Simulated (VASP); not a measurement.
# BeZn15O15 (a cell with a defect) in VASP: single point with r2SCAN

Aim: the single point of BeZn15O15 (a cell with a defect) with r2SCAN.

Everything below comes from runs of VASP 6.6.1. Logs are shortened: lines on timing, memory, paths and dates and some standing lists are left out, and cuts for length are marked.

## (1) The cell of the first run

The cell holds a defect, 31 atoms: a = 6.560 Å, b = 6.560 Å, c = 10.588 Å, α = 90.00°, β = 90.00°, γ = 120.00°.

## (2) Single point, r2SCAN

Input file POSCAR:

```
BeZn15O15
1.0
    6.5598299800      0.0000000000      0.0000000000
   -3.2799149900      5.6809794100      0.0000000000
    0.0000000000      0.0000000000     10.5880969600
Zn O Be
15 15 1
Direct
    0.3346705800      0.1651746300      0.2483403600
    0.1650336900      0.3386367800      0.0042748300
    0.2846775600      0.1412712300      0.7571060200
    0.1652341600      0.3364953400      0.4897007400
    0.3326597100      0.6643418900      0.2473777800
    0.1650010700      0.8321132600      0.0042354800
    0.3316561900      0.6648990000      0.7501029200
    0.1628738600      0.8339213000      0.4883367500
    0.8323187700      0.1646773000      0.2480049300
    0.6631819500      0.3339967100      0.0000864700
    0.8553400800      0.1408375800      0.7579124800
    0.8317858300      0.6623427600      0.2485516500
    0.6580209600      0.8313056300      0.0042785100
    0.8558201300      0.7119837900      0.7569428800
    0.6602030400      0.8316353000      0.4896483600
    0.1647448300      0.3292619700      0.1918071500
    0.3312137300      0.1673433600      0.9361611700
    0.1651967500      0.3338312400      0.6833250800
    0.3292838700      0.6674164500      0.4367139200
    0.1641420300      0.8328611500      0.1917368100
    0.3299203800      0.6668361600      0.9377308000
    0.1661236500      0.8310967500      0.6821207300
    0.8107338000      0.1865273000      0.4445744500
    0.6658699500      0.3313135100      0.1879391000
    0.8298853900      0.1663544500      0.9365884900
    0.3749681900      0.1911565200      0.4449944400
    0.8056345300      0.6220515700      0.4449221000
    0.6678332700      0.8324255100      0.1918104000
    0.8301946600      0.6661181200      0.9360502900
    0.6626118600      0.8308016400      0.6832546200
    0.6656601400      0.3311127300      0.4491806200
```

Input file INCAR.step1:

```
SYSTEM = BeZn15O15
PREC = Accurate
ENCUT = 580
ISMEAR = -1
SIGMA = 0.01
LREAL = Auto
LASPH = .True.
NELM = 120
NBANDS = 157
NELECT = 270.0
GGA = PE
ALGO = Normal
EDIFF = 1E-5
LWAVE = .True.
LCHARG = .False.
GGA_COMPAT = .False.
```

Input file INCAR.step2:

```
SYSTEM = BeZn15O15
PREC = Accurate
ENCUT = 580
EDIFF = 1E-6
ISMEAR = -1
SIGMA = 0.01
LREAL = Auto
LASPH = .True.
NELM = 120
ALGO = Normal
ISIF = 2
LWAVE = .False.
LCHARG = .False.
METAGGA = R2SCAN
LMIXTAU = .True.
NBANDS = 157
NELECT = 270.0
ISTART = 1
GGA_COMPAT = .False.
```

Input file KPOINTS:

```
Automatic mesh
0
Gamma
  1 1 1
  0.25 0.25 0.25
```

Potentials or basis: VASP PAW PBE potentials, release 64 (Zn, O, Be).

On the command line:

```console
$ cat potpaw_PBE.64/Zn/POTCAR potpaw_PBE.64/O/POTCAR potpaw_PBE.64/Be/POTCAR > POTCAR
$ cp INCAR.step1 INCAR
$ mpirun -np 1 vasp_std > vasp.out
$ cp INCAR.step2 INCAR
$ mpirun -np 1 vasp_std > vasp.out
```

OUTCAR:

```text
SYSTEM = BeZn15O15
   PREC = Accurate
   ENCUT = 580
   EDIFF = 1E-6
   ISMEAR = -1
   LREAL = Auto
   LASPH = .True.
   NELM = 120
   ISIF = 2
   METAGGA = R2SCAN
   NELECT = 270.0
   ISTART = 1

 ion  position               nearest neighbor table
   1  0.335  0.165  0.248-  20 1.98  24 1.99  16 1.99  26 2.10
   2  0.165  0.339  0.004-  16 1.99  21 1.99  25 2.03  17 2.05
   3  0.285  0.141  0.757-  17 1.91  22 1.95  18 1.95  14 2.81  11 2.81
   4  0.165  0.336  0.490-  19 1.96  18 2.05  23 2.08  26 2.08
   5  0.333  0.664  0.247-  16 1.99  28 1.99  20 2.00  19 2.01
   6  0.165  0.832  0.004-  20 1.99  21 2.00  29 2.03  17 2.04
   7  0.332  0.665  0.750-  21 1.99  30 2.01  18 2.01  22 2.02
   8  0.163  0.834  0.488-  19 1.97  22 2.05  26 2.09  27 2.09
   9  0.832  0.165  0.248-  28 1.98  16 1.98  24 2.00  23 2.10
  10  0.663  0.334  0.000-  24 1.99  17 2.00  29 2.00  25 2.01
  11  0.855  0.141  0.758-  25 1.91  18 1.95  30 1.95  14 2.81   3 2.81
  12  0.832  0.662  0.249-  20 1.98  24 1.99  28 1.99  27 2.09
  13  0.658  0.831  0.004-  28 1.99  21 1.99  25 2.03  29 2.05
  14  0.856  0.712  0.757-  29 1.91  22 1.95  30 1.95   3 2.81  11 2.81
  15  0.660  0.832  0.490-  19 1.96  30 2.05  23 2.08  27 2.08
  16  0.165  0.329  0.192-   9 1.98   2 1.99   1 1.99   5 1.99
  17  0.331  0.167  0.936-   3 1.91  10 2.00   6 2.04   2 2.05
  18  0.165  0.334  0.683-  11 1.95   3 1.95   7 2.01   4 2.05
  19  0.329  0.667  0.437-  15 1.96   4 1.96   8 1.97   5 2.01
  20  0.164  0.833  0.192-   1 1.98  12 1.98   6 1.99   5 2.00
[... 8 lines left out ...]
  29  0.830  0.666  0.936-  14 1.91  10 2.00   6 2.03  13 2.05
  30  0.663  0.831  0.683-  11 1.95  14 1.95   7 2.01  15 2.05
  31  0.666  0.331  0.449-  23 1.65  26 1.65  27 1.65

  LATTYP: Found a hexagonal cell.
 ALAT       =     6.5598299800
 C/A-ratio  =     1.6140810040

  Lattice vectors:

 A1 = (   6.5598299800,   0.0000000000,   0.0000000000)
 A2 = (  -3.2799149900,   5.6809794100,   0.0000000000)
 A3 = (   0.0000000000,   0.0000000000,  10.5880969600)

Analysis of symmetry for initial positions (statically):
=====================================================================
 Subroutine PRICEL returns:
 Original cell was already a primitive cell.

 Routine SETGRP: Setting up the symmetry group for a
 hexagonal supercell.

 Subroutine GETGRP returns: Found  1 space group operations
 (whereof  1 operations were pure point group operations)
 out of a pool of 24 trial point group operations.

The static configuration has the point symmetry C_1 .

[... 155 lines left out ...]
   IBRION =     -1    ionic relax: 0-MD 1-quasi-New 2-CG
   NFREE  =      0    steps in history (QN), initial steepest desc. (CG)
   ISIF   =      2    stress and relaxation
   ISYM   =      2    0-nonsym 1-usesym 2-fastsym
   POTIM  = 0.5000    time-step for ionic-motion
   TEBEG  =    0.0;   TEEND  =   0.0 temperature during run
   PSTRESS=    0.0 pullay stress
   NELECT =     270.0000    total number of electrons
   NUPDOWN=      -1.0000    fix difference up-down
   EMIN   =  10.00;   EMAX   =-10.00  energy-range for DOS
   EFERMI =   0.00;   METHOD = LEGACY
   ISMEAR =    -1;   SIGMA  =   0.01  broadening in eV -4-tet -1-fermi 0-gaus
   EFERMI_NEDOS =   21; number of points for ismear=-14 and -15
   IALGO  =     38    algorithm
   IMIX   =      4    mixing-type and parameters
     AMIX     =   0.40;   BMIX     =  1.00
     AMIX_MAG =   1.60;   BMIX_MAG =  1.00
  volume/ion in A,a.u.               =      12.73        85.90
  Fermi-wavevector in a.u.,A,eV,Ry     =   1.442619  2.726154 28.315742  2.081148
  Thomas-Fermi vector in A             =   2.561118
   LORBIT       =      0    0 simple, 1 ext, 2 COOP (PROOUT), +10 PAW based schemes
   METAGGA = R2SCAN    functional components
   LHFCALC =     F    Hartree Fock is set to
   AEXX    =    0.0000 exact exchange contribution
   IVDW    =     0    specifies the selected vdW correction
   LEPSILON=     F    determine dielectric tensor
   LRPA    =     F    only Hartree local field effects (RPA)
 non-spin polarized calculation
  energy-cutoff  :      580.00
  volume of cell :      394.58
 maximum number of plane-waves:     12519
 NGX is ok and might be reduce to    54
   NGX = 25   NGY = 25   NGZ = 41

 number of electron     270.0000010 magnetization

 Free energy of the ion-electron system (eV)
  ---------------------------------------------------
  ext. energy  EPLUGINS =         0.00000000
  ---------------------------------------------------
  free energy    TOTEN  =      -281.77002695 eV

  energy without entropy =     -281.77002695  energy(sigma->0) =     -281.77002695

 E-fermi :   0.3111     XC(G=0): -11.0504

 val. band max:        0.0219531929   @ k =   0.2500   0.5000   0.2500
 cond. band min:       2.7419545525   @ k =   0.5000  -0.2500   0.2500
 fundamental gap:      2.7200013596
 Fermi energy:         0.3110519130

 k-point     1 :       0.2500    0.2500    0.2500
  band No.  band energies     occupation
      1     -18.5186      2.00000
      2     -18.3899      2.00000
      3     -18.2816      2.00000
      4     -18.1458      2.00000
      5     -18.0334      2.00000
      6     -17.9655      2.00000
[... 889 lines left out ...]
    146       6.9625      0.00000
    147       7.3055      0.00000
 [bands above 147 left out]

------------------------ aborting loop because EDIFF is reached ----------------------------------------

  FORCE on cell =-STRESS in cart. coord.  units (eV):
  Direction    XX          YY          ZZ          XY          YZ          ZX
  --------------------------------------------------------------------------------------
  -------------------------------------------------------------------------------------
  Total      -32.0744333    -31.6441782    -25.2173040      0.3696519      0.0314027     -0.0373455
  in kB     -130.2374446   -128.4904044   -102.3942401      1.5009622      0.1275099     -0.1516404
  external PRESSURE =    -120.3740297 kB  Pullay stress =       0.0000000 kB

 VOLUME and BASIS-vectors are now :
 -----------------------------------------------------------------------------
  energy-cutoff  :      580.00
  volume of cell :      394.58
      direct lattice vectors                 reciprocal lattice vectors
     6.559829980  0.000000000  0.000000000     0.152442975  0.088012993  0.000000000
    -3.279914990  5.680979410  0.000000000     0.000000000  0.176025986  0.000000000
     0.000000000  0.000000000 10.588096960     0.000000000  0.000000000  0.094445678

 POSITION                                       TOTAL-FORCE (eV/Angst)
 -----------------------------------------------------------------------------------
      1.65362      0.93835      2.62945        -0.042580      0.047119     -0.020779
     -0.02811      1.92379      0.04526         0.044087     -0.043514     -0.026742
      1.40408      0.80256      8.01631        -0.103201     -0.045993      0.045795
     -0.01977      1.91162      5.18500         0.036490      0.040349      0.014159
      0.00321      3.77411      2.61926        -0.043955      0.019711     -0.013390
     -1.64688      4.72722      0.04485         0.064411     -0.026573     -0.023543
[... 23 lines left out ...]
      1.62166      4.71977      7.23437         0.082490      0.035211      0.072665
      3.28060      1.88104      4.75597        -0.149855      0.091978      0.022516
 -----------------------------------------------------------------------------------
    total drift:                               -0.009204      0.006949      0.033239

  FREE ENERGIE OF THE ION-ELECTRON SYSTEM (eV)
  ---------------------------------------------------
  free  energy   TOTEN  =      -281.7700269550 eV

  energy  without entropy=     -281.7700269550  energy(sigma->0) =     -281.77002695
```

Wall time 38 min (1 thread of Intel Xeon Platinum 8559C (Emerald Rapids), shared host); peak memory 0.75 GiB.

Results:

| Property | Result |
| --- | --- |
| Free energy | -281.7700 eV |
| Largest force | 0.261 eV/Å |

Forces in eV/Å, atoms in the order of the input:
```
Zn  -0.043  0.047 -0.021
Zn   0.044 -0.044 -0.027
Zn  -0.103 -0.046  0.046
Zn   0.036  0.040  0.014
Zn  -0.044  0.020 -0.013
Zn   0.064 -0.027 -0.024
Zn  -0.036  0.031  0.005
Zn   0.113 -0.040  0.057
Zn  -0.055  0.037 -0.043
Zn   0.049 -0.013  0.078
Zn   0.057 -0.048  0.045
Zn  -0.061  0.030 -0.038
Zn   0.037 -0.030 -0.019
Zn  -0.029  0.137  0.042
Zn  -0.016 -0.053  0.022
O    0.016 -0.016 -0.014
O   -0.055 -0.015 -0.039
O    0.021 -0.082  0.067
O   -0.020  0.015 -0.032
O    0.014 -0.014  0.009
O   -0.023  0.009  0.008
O   -0.082  0.043  0.113
O    0.011 -0.022 -0.075
O    0.027 -0.019  0.020
O    0.002  0.008 -0.046
O   -0.043 -0.239 -0.096
O    0.191  0.149 -0.087
O    0.023 -0.022 -0.014
O   -0.027  0.036 -0.033
O    0.082  0.035  0.073
Be  -0.150  0.092  0.023
```

Levels at points of the mesh, in eV from the Fermi level:
```tsv
k point	band 133	band 134	band 135	band 136	band 137	band 138
(0.25, 0.25, 0.25)	-0.61	-0.45	-0.29	2.44	3.45	4.00
```

Caveat: the k points lie up to 1.11 Å⁻¹ apart; the cell carries a net charge on a neutralising background, which shifts energy and pressure; the cell is charged against a uniform background, so pressure and absolute levels hang on convention; the PAW data sets were made with another functional, which shifts forces and pressure a little.
